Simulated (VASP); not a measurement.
# LaAs (Fm-3m) in VASP: a series of runs

LaAs is run at these levels: PBEsol; tasks: single point, relaxation of cell and atoms.

All numbers are computed with VASP 6.6.1; they aren't measurements. Logs are shortened: lines on timing, memory, paths and dates and some standing lists are left out, and cuts for length are marked.

### Step 1. The cell of the first run

The structure is cubic, space group Fm-3m (No. 225). Conventional cell: a = 6.082 Å, b = 6.082 Å, c = 6.082 Å, α = 90.00°, β = 90.00°, γ = 90.00°. La (site symmetry m-3m) has 6 As at 3.04 Å within 4.0 Å. Within 4.0 Å of As (site symmetry m-3m) lie 6 La at 3.04 Å.

### Step 2. Single point, PBEsol

INCAR reads:

```
  ALGO = Normal
  EDIFF = 1E-7
  ENCUT = 520
  GGA = PS
  ISIF = 2
  ISMEAR = -1
  LASPH = T
  LCHARG = T
  LELF = T
  LREAL = F
  LVHAR = T
  LWAVE = F
  NBANDS = 15
  NELM = 80
  PREC = Accurate
  SIGMA = 0.1
```

KPOINTS reads:

```
k-points
0
Gamma
  14 14 14
```

POSCAR reads:

```
LaAs
1.0
    0.0000000000      3.0411498999      3.0411498999
    3.0411498999      0.0000000000      3.0411498999
    3.0411498999      3.0411498999      0.0000000000
La As
1 1
Direct
    0.5000000000      0.5000000000      0.5000000000
    0.0000000000      0.0000000000      0.0000000000
```

Potentials or basis: VASP PAW PBE potentials, release 64 (La, As).

Command:

```bash
cat potpaw_PBE.64/La/POTCAR potpaw_PBE.64/As/POTCAR > POTCAR
mpirun -np 1 vasp_std > vasp.out
```

OUTCAR:

```text
EDIFF = 1E-7
   ENCUT = 520
   GGA = PS
   ISIF = 2
   ISMEAR = -1
   LASPH = T
   LREAL = F
   NELM = 80
   PREC = Accurate

 ion  position               nearest neighbor table
   1  0.500  0.500  0.500-   2 3.04   2 3.04   2 3.04   2 3.04   2 3.04   2 3.04
   2  0.000  0.000  0.000-   1 3.04   1 3.04   1 3.04   1 3.04   1 3.04   1 3.04

  LATTYP: Found a face centered cubic cell.
 ALAT       =     6.0822997998

  Lattice vectors:

 A1 = (   0.0000000000,   3.0411498999,   3.0411498999)
 A2 = (   3.0411498999,   0.0000000000,   3.0411498999)
 A3 = (   3.0411498999,   3.0411498999,   0.0000000000)

Analysis of symmetry for initial positions (statically):
=====================================================================
 Subroutine PRICEL returns:
 Original cell was already a primitive cell.

 Routine SETGRP: Setting up the symmetry group for a
 face centered cubic supercell.

 Subroutine GETGRP returns: Found 48 space group operations
 (whereof 48 operations were pure point group operations)
 out of a pool of 48 trial point group operations.

The static configuration has the point symmetry O_h .

Analysis of symmetry for dynamics (positions and initial velocities):
=====================================================================
 Subroutine PRICEL returns:
 Original cell was already a primitive cell.

 Routine SETGRP: Setting up the symmetry group for a
 face centered cubic supercell.

 Subroutine GETGRP returns: Found 48 space group operations
 (whereof 48 operations were pure point group operations)
 out of a pool of 48 trial point group operations.

The dynamic configuration has the point symmetry O_h .

 Subroutine INISYM returns: Found 48 space group operations
 (whereof 48 operations are pure point group operations),
 and found     1 'primitive' translations

----------------------------------------------------------------------------------------

                                     Primitive cell

  volume of cell :      56.2527

  direct lattice vectors                    reciprocal lattice vectors
     0.000000000  3.041149900  3.041149900    -0.164411494  0.164411494  0.164411494
     3.041149900  0.000000000  3.041149900     0.164411494 -0.164411494  0.164411494
     3.041149900  3.041149900  0.000000000     0.164411494  0.164411494 -0.164411494

  length of vectors
     4.300835434  4.300835434  4.300835434     0.284769062  0.284769062  0.284769062

  position of ions in fractional coordinates (direct lattice)
     0.500000000  0.500000000  0.500000000
     0.000000000  0.000000000  0.000000000

  ion indices of the primitive-cell ions
   primitive index   ion index
                 1           1
                 2           2

----------------------------------------------------------------------------------------

 KPOINTS: k-points

Automatic generation of k-mesh.
 Grid dimensions read from file:
 generate k-points for:   14   14   14

 Generating k-lattice:

  Cartesian coordinates                     Fractional coordinates (reciprocal lattice)
    -0.011743678  0.011743678  0.011743678     0.071428571  0.000000000  0.000000000
     0.011743678 -0.011743678  0.011743678     0.000000000  0.071428571  0.000000000
     0.011743678  0.011743678 -0.011743678     0.000000000  0.000000000  0.071428571

  Length of vectors
     0.020340647  0.020340647  0.020340647

  Shift w.r.t. Gamma in fractional coordinates (k-lattice)
     0.000000000  0.000000000  0.000000000

 Subroutine IBZKPT returns following result:
 ===========================================

 Found    104 irreducible k-points:

 Following reciprocal coordinates:
            Coordinates               Weight
  0.000000  0.000000  0.000000      1.000000
  0.071429  0.000000  0.000000      8.000000
  0.142857  0.000000  0.000000      8.000000
  0.214286  0.000000  0.000000      8.000000
  0.285714  0.000000  0.000000      8.000000
  0.357143  0.000000  0.000000      8.000000
[... 16 lines left out ...]
  0.214286  0.142857  0.000000     24.000000
  0.285714  0.142857  0.000000     24.000000
 [... further k-points ...]
   k-points           NKPTS =    104   k-points in BZ     NKDIM =    104   number of bands    NBANDS=     15
   number of dos      NEDOS =    301   number of ions     NIONS =      2
   total plane-waves  NPLWV =  32768
   dimension x,y,z NGX =    32 NGY =   32 NGZ =   32
   dimension x,y,z NGXF=    64 NGYF=   64 NGZF=   64
   ions per type =               1   1
   NGX,Y,Z   is equivalent  to a cutoff of  12.37, 12.37, 12.37 a.u.
   NGXF,Y,Z  is equivalent  to a cutoff of  24.74, 24.74, 24.74 a.u.
 SYSTEM =  unknown system
   PREC   = accura    normal or accurate (medium, high low for compatibility)
   ISTART =      0    job   : 0-new  1-cont  2-samecut
   ICHARG =      2    charge: 1-file 2-atom 10-const
   ISPIN  =      1    spin polarized calculation?
   LNONCOLLINEAR =      F non collinear calculations
   LSORBIT =      F    spin-orbit coupling
   LASPH  =      T    aspherical Exc in radial PAW
   ENCUT  =  520.0 eV  38.22 Ry    6.18 a.u.   8.00  8.00  8.00*2*pi/ulx,y,z
   NELM   =     80;   NELMIN=  2; NELMDL= -5     # of ELM steps
   EDIFF  = 0.1E-06   stopping-criterion for ELM
   LREAL  =      F    real-space projection
   EDIFFG = 0.1E-05   stopping-criterion for IOM
   NSW    =      0    number of steps for IOM
   IBRION =     -1    ionic relax: 0-MD 1-quasi-New 2-CG
   NFREE  =      0    steps in history (QN), initial steepest desc. (CG)
   ISIF   =      2    stress and relaxation
   ISYM   =      2    0-nonsym 1-usesym 2-fastsym
   POTIM  = 0.5000    time-step for ionic-motion
   TEBEG  =    0.0;   TEEND  =   0.0 temperature during run
   PSTRESS=    0.0 pullay stress
   NELECT =      16.0000    total number of electrons
   NUPDOWN=      -1.0000    fix difference up-down
   EMIN   =  10.00;   EMAX   =-10.00  energy-range for DOS
   EFERMI =   0.00;   METHOD = LEGACY
   ISMEAR =    -1;   SIGMA  =   0.10  broadening in eV -4-tet -1-fermi 0-gaus
   EFERMI_NEDOS =   21; number of points for ismear=-14 and -15
   IALGO  =     38    algorithm
   IMIX   =      4    mixing-type and parameters
     AMIX     =   0.40;   BMIX     =  1.00
     AMIX_MAG =   1.60;   BMIX_MAG =  1.00
  volume/ion in A,a.u.               =      28.13       189.81
  Fermi-wavevector in a.u.,A,eV,Ry     =   1.076631  2.034538 15.770988  1.159135
  Thomas-Fermi vector in A             =   2.212521
   LORBIT       =      0    0 simple, 1 ext, 2 COOP (PROOUT), +10 PAW based schemes
   GGA     = PS    functional components
   LHFCALC =     F    Hartree Fock is set to
   AEXX    =    0.0000 exact exchange contribution
   IVDW    =     0    specifies the selected vdW correction
   LEPSILON=     F    determine dielectric tensor
   LRPA    =     F    only Hartree local field effects (RPA)
 non-spin polarized calculation
  energy-cutoff  :      520.00
  volume of cell :       56.25
 maximum number of plane-waves:      1536
   NGX = 15   NGY = 15   NGZ = 15

 number of electron      15.9999999 magnetization

 Free energy of the ion-electron system (eV)
  ---------------------------------------------------
  ext. energy  EPLUGINS =         0.00000000
  ---------------------------------------------------
  free energy    TOTEN  =       -13.53568368 eV

  energy without entropy =      -13.52643009  energy(sigma->0) =      -13.53105689

 E-fermi :   6.2160     XC(G=0):  -9.9225

 val. band max:        6.1875221343   @ k =   0.0714   0.0714   0.0000
 cond. band min:       6.2937526861   @ k =   0.0000   0.0000   0.0000
 fundamental gap:      0.1062305518
 Fermi energy:         6.2160047633

 k-point     1 :       0.0000    0.0000    0.0000
  band No.  band energies     occupation
      1     -25.7289      2.00000
      2      -9.2894      2.00000
      3      -9.2894      2.00000
      4      -9.2894      2.00000
      5      -3.7918      2.00000
      6       6.2938      0.62973
      7       6.2938      0.62973
      8       6.2938      0.62973
      9       7.7747      0.00000
     10       7.7747      0.00000
     11       7.7747      0.00000
     12       8.7145      0.00000
     13       8.7299      0.00000
     14       8.7299      0.00000
     15       9.3019      0.00000

 k-point     2 :       0.0714    0.0000    0.0000
  band No.  band energies     occupation
      1     -25.7266      2.00000
      2      -9.3299      2.00000
      3      -9.2913      2.00000
      4      -9.2913      2.00000
      5      -3.7211      2.00000
      6       5.9848      1.81969
      7       6.1093      1.48805
      8       6.1093      1.48805
      9       7.7902      0.00000
     10       7.8526      0.00000
     11       7.8526      0.00000
     12       8.7969      0.00000
     13       8.8366      0.00000
     14       8.8366      0.00000
     15       9.3026      0.00000

 k-point     3 :       0.1429    0.0000    0.0000
  band No.  band energies     occupation
      1     -25.7203      2.00000
      2      -9.4392      2.00000
      3      -9.2968      2.00000
      4      -9.2968      2.00000
      5      -3.5240      2.00000
      6       5.3185      1.99975
      7       5.7071      1.98774
      8       5.7071      1.98774
      9       7.8074      0.00000
     10       8.0481      0.00000
     11       8.0481      0.00000
     12       8.9578      0.00000
     13       8.9995      0.00000
     14       8.9995      0.00000
     15       9.3045      0.00000
[... 343 lines left out ...]
 k-point    23 :       0.2143    0.1429    0.0000
  band No.  band energies     occupation
      1     -25.7107      2.00000
      2      -9.5197      2.00000
      3      -9.3417      2.00000
      4      -9.3342      2.00000
      5      -3.3183      2.00000
      6       4.3759      2.00000
      7       5.7339      1.98401
      8       5.8204      1.96243
      9       7.1453      0.00018
     10       8.5839      0.00000
     11       8.6170      0.00000
     12       8.9117      0.00000
     13       9.0494      0.00000
     14       9.0604      0.00000
     15       9.3518      0.00000

 k-point    24 :       0.2857    0.1429    0.0000
  band No.  band energies     occupation
      1     -25.7018      2.00000
      2      -9.6438      2.00000
      3      -9.3551      2.00000
      4      -9.3423      2.00000
      5      -3.1050      2.00000
      6       4.0214      2.00000
      7       5.2752      1.99984
      8       5.4949      1.99852
      9       7.2922      0.00004
     10       8.7017      0.00000
     11       8.7793      0.00000
     12       9.0204      0.00000
     13       9.1013      0.00000
     14       9.1423      0.00000
     15       9.3333      0.00000

 [... further k-points ...]
[... 5 lines left out ...]
  --------------------------------------------------------------------------------------
  -------------------------------------------------------------------------------------
  Total        0.3511263      0.3511263      0.3511263     -0.0000000      0.0000000      0.0000000
  in kB       10.0007002     10.0007002     10.0007002     -0.0000000      0.0000000      0.0000000
  external PRESSURE =      10.0007002 kB  Pullay stress =       0.0000000 kB

 VOLUME and BASIS-vectors are now :
 -----------------------------------------------------------------------------
  energy-cutoff  :      520.00
  volume of cell :       56.25
      direct lattice vectors                 reciprocal lattice vectors
     0.000000000  3.041149900  3.041149900    -0.164411494  0.164411494  0.164411494
     3.041149900  0.000000000  3.041149900     0.164411494 -0.164411494  0.164411494
     3.041149900  3.041149900  0.000000000     0.164411494  0.164411494 -0.164411494

 POSITION                                       TOTAL-FORCE (eV/Angst)
 -----------------------------------------------------------------------------------
      3.04115      3.04115      3.04115        -0.000000     -0.000000     -0.000000
      0.00000      0.00000      0.00000         0.000000      0.000000      0.000000
 -----------------------------------------------------------------------------------
    total drift:                                0.000000     -0.000000      0.000000

  FREE ENERGIE OF THE ION-ELECTRON SYSTEM (eV)
  ---------------------------------------------------
  free  energy   TOTEN  =       -13.5356836809 eV

  energy  without entropy=      -13.5264300932  energy(sigma->0) =      -13.53105689
```

Wall time 47 s (1 thread of Intel Xeon 6975P-C (Granite Rapids), shared host); peak memory 0.26 GiB.

Results:

```yaml
Free_energy: -13.5357 eV
Pressure: 1.0 GPa
Band_gap_on_the_k_mesh: zero (bands 8 and 9 overlap by 0.31 eV)
```

Caveat: the PAW data sets were made with another functional, which shifts forces and pressure a little; spin-orbit coupling is left out, which moves the levels of the heavy elements.

(Continued in part 2 of 2.)
